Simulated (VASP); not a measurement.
# YPd3 (Pm-3m) in VASP: further runs, part 2 of 2

VASP 6.6.1. Earlier steps stand in the parts before.

**3. Single point, r2SCAN+D3(BJ)**

This run uses another cell than the first one, of 17.02 Å³/atom, 1.011 times its volume.

The input, POSCAR:

```
YPd3
1.0
    4.0828649394      0.0000000000      0.0000000000
    0.0000000000      4.0828649394      0.0000000000
    0.0000000000      0.0000000000      4.0828649394
Y Pd
1 3
Direct
    0.0000000000      0.0000000000      0.0000000000
    0.0000000000      0.5000000000      0.5000000000
    0.5000000000      0.0000000000      0.5000000000
    0.5000000000      0.5000000000      0.0000000000
```

The input, INCAR.step1:

```
SYSTEM = YPd3
PREC     = Accurate       ! precision mode
ENCUT    = 520            ! plane-wave cutoff, eV
ISMEAR   = 1              ! smearing method
SIGMA    = 0.1            ! smearing width, eV
LREAL    = .False.        ! projectors in reciprocal space
LASPH    = .True.         ! aspherical terms in the spheres
NELM     = 80             ! most SCF steps
NBANDS   = 28             ! bands
GGA      = PE             ! functional
ALGO     = Normal         ! electronic algorithm
EDIFF    = 1E-4           ! SCF threshold, eV
LWAVE    = .True.         ! write WAVECAR
LCHARG   = .False.        ! write CHGCAR
```

The input, INCAR.step2:

```
SYSTEM = YPd3
PREC     = Accurate       ! precision mode
ENCUT    = 520            ! plane-wave cutoff, eV
EDIFF    = 1E-6           ! SCF threshold, eV
ISMEAR   = 1              ! smearing method
SIGMA    = 0.1            ! smearing width, eV
LREAL    = .False.        ! projectors in reciprocal space
LASPH    = .True.         ! aspherical terms in the spheres
NELM     = 80             ! most SCF steps
ALGO     = Normal         ! electronic algorithm
ISIF     = 2              ! what is computed and relaxed
LWAVE    = .False.        ! write WAVECAR
LCHARG   = .False.        ! write CHGCAR
METAGGA  = R2SCAN         ! meta-GGA
LMIXTAU  = .True.       
IVDW     = 12             ! dispersion correction
VDW_S6   = 1.0          
VDW_S8   = 0.78981345   
VDW_A1   = 0.49484001   
VDW_A2   = 5.73083694   
NBANDS   = 28             ! bands
ISTART   = 1
```

The input, KPOINTS:

```
Automatic mesh
0
Gamma
  11 11 11
  0 0 0
```

Potentials or basis: VASP PAW PBE potentials, release 64 (Y_sv, Pd).

Launch:

```
cat potpaw_PBE.64/Y_sv/POTCAR potpaw_PBE.64/Pd/POTCAR > POTCAR
cp INCAR.step1 INCAR
mpirun -np 1 vasp_std > vasp.out
cp INCAR.step2 INCAR
mpirun -np 1 vasp_std > vasp.out
```

OUTCAR:

```text
SYSTEM = YPd3
   PREC = Accurate
   ENCUT = 520
   EDIFF = 1E-6
   ISMEAR = 1
   LREAL = .False.
   LASPH = .True.
   NELM = 80
   ISIF = 2
   METAGGA = R2SCAN
   IVDW = 12
   ISTART = 1
 IVDW          = 12

 ion  position               nearest neighbor table
   1  0.000  0.000  0.000-   2 2.89   3 2.89   4 2.89   2 2.89   3 2.89   2 2.89   4 2.89   2 2.89
                             3 2.89   4 2.89   3 2.89   4 2.89
   2  0.000  0.500  0.500-   1 2.89   3 2.89   4 2.89   1 2.89   4 2.89   1 2.89   3 2.89   1 2.89
                             3 2.89   4 2.89   4 2.89   3 2.89
   3  0.500  0.000  0.500-   1 2.89   2 2.89   4 2.89   1 2.89   4 2.89   2 2.89   4 2.89   4 2.89
                             1 2.89   2 2.89   1 2.89   2 2.89
   4  0.500  0.500  0.000-   1 2.89   2 2.89   3 2.89   2 2.89   3 2.89   1 2.89   3 2.89   3 2.89
                             1 2.89   2 2.89   2 2.89   1 2.89

  LATTYP: Found a simple cubic cell.
 ALAT       =     4.0828649394

  Lattice vectors:

 A1 = (   4.0828649394,   0.0000000000,   0.0000000000)
 A2 = (   0.0000000000,   4.0828649394,   0.0000000000)
 A3 = (   0.0000000000,   0.0000000000,   4.0828649394)

Analysis of symmetry for initial positions (statically):
=====================================================================
[... 180 lines left out ...]
 fundamental gap:      0.0087902185
 Fermi energy:         7.7044990114

 k-point     1 :       0.0000    0.0000    0.0000
  band No.  band energies     occupation
      1     -35.5623      2.00000
      2     -14.9456      2.00000
      3     -14.9456      2.00000
      4     -14.9456      2.00000
      5       1.3541      2.00000
      6       2.7998      2.00000
[... 733 lines left out ...]
     27      15.2596      0.00000
     28      15.3943      0.00000

 [... further k-points ...]

------------------------ aborting loop because EDIFF is reached ----------------------------------------

 Edisp (eV)   -1.13209

 E8    (eV) :    -0.4214

  FORCE on cell =-STRESS in cart. coord.  units (eV):
  Direction    XX          YY          ZZ          XY          YZ          ZX
  --------------------------------------------------------------------------------------
  -------------------------------------------------------------------------------------
  Total      -0.38170    -0.38170    -0.38170     0.00000    -0.00000     0.00000
  in kB      -8.98551    -8.98551    -8.98551     0.00000    -0.00000     0.00000
  external pressure =       -8.99 kB  Pullay stress =        0.00 kB

 VOLUME and BASIS-vectors are now :
 -----------------------------------------------------------------------------
  energy-cutoff  :      520.00
  volume of cell :       68.06
      direct lattice vectors                 reciprocal lattice vectors
     4.082864939  0.000000000  0.000000000     0.244926054  0.000000000  0.000000000
     0.000000000  4.082864939  0.000000000     0.000000000  0.244926054  0.000000000
     0.000000000  0.000000000  4.082864939     0.000000000  0.000000000  0.244926054

 POSITION                                       TOTAL-FORCE (eV/Angst)
 -----------------------------------------------------------------------------------
      0.00000      0.00000      0.00000         0.000000      0.000000      0.000000
      0.00000      2.04143      2.04143         0.000000      0.000000      0.000000
      2.04143      0.00000      2.04143         0.000000      0.000000      0.000000
      2.04143      2.04143      0.00000         0.000000      0.000000      0.000000
 -----------------------------------------------------------------------------------
    total drift:                                0.000000      0.000000     -0.000000

  FREE ENERGIE OF THE ION-ELECTRON SYSTEM (eV)
  ---------------------------------------------------
  free  energy   TOTEN  =       -93.8350114350 eV

  energy  without entropy=      -93.8355215908  energy(sigma->0) =      -93.83518149
```

OSZICAR.step1:

```text
N       E                     dE             d eps       ncg     rms          rms(c)
DAV:   1     0.252153269043E+03    0.25215E+03   -0.20909E+04  3136   0.144E+03
DAV:   2    -0.163656475663E+02   -0.26852E+03   -0.25690E+03  3372   0.336E+02
DAV:   3    -0.261125502370E+02   -0.97469E+01   -0.95924E+01  4148   0.584E+01
DAV:   4    -0.263259866607E+02   -0.21344E+00   -0.21282E+00  3952   0.732E+00
DAV:   5    -0.263301694402E+02   -0.41828E-02   -0.41826E-02  3672   0.942E-01    0.385E+01
DAV:   6    -0.256700463572E+02    0.66012E+00   -0.19876E+00  3312   0.981E+00    0.206E+01
DAV:   7    -0.256291518169E+02    0.40895E-01   -0.12194E+00  3772   0.636E+00    0.121E+01
DAV:   8    -0.255127755348E+02    0.11638E+00   -0.58747E-01  3744   0.505E+00    0.231E+00
DAV:   9    -0.255023571669E+02    0.10418E-01   -0.70921E-02  3260   0.178E+00    0.128E+00
DAV:  10    -0.255017599984E+02    0.59717E-03   -0.52947E-03  3564   0.456E-01    0.172E-01
DAV:  11    -0.255018166752E+02   -0.56677E-04   -0.33109E-04  3112   0.122E-01
   1 F= -.25501817E+02 E0= -.25501913E+02  d E =0.290036E-03
```

Run time: 4.4 min. Hardware: 1 thread of Oxide Virtual Turin-like, shared host; peak memory 0.22 GiB.

What came out:

```
Free energy                : -93.8350 eV
Pressure                   : -0.9 GPa
Dispersion energy per atom : -0.283 eV
```

Levels at points of the mesh, in eV from the Fermi level:
```tsv
k point	band 17	band 18	band 19	band 20	band 21	band 22	band 23	band 24
(0.00, 0.00, 0.00)	-0.48	0.01	0.01	0.01	3.83	3.83	3.83	3.92
```

Caveat: three body term missing; the PAW data sets were made with another functional, which shifts forces and pressure a little; pairwise dispersion overbinds metals, which lowers pressure and volume.
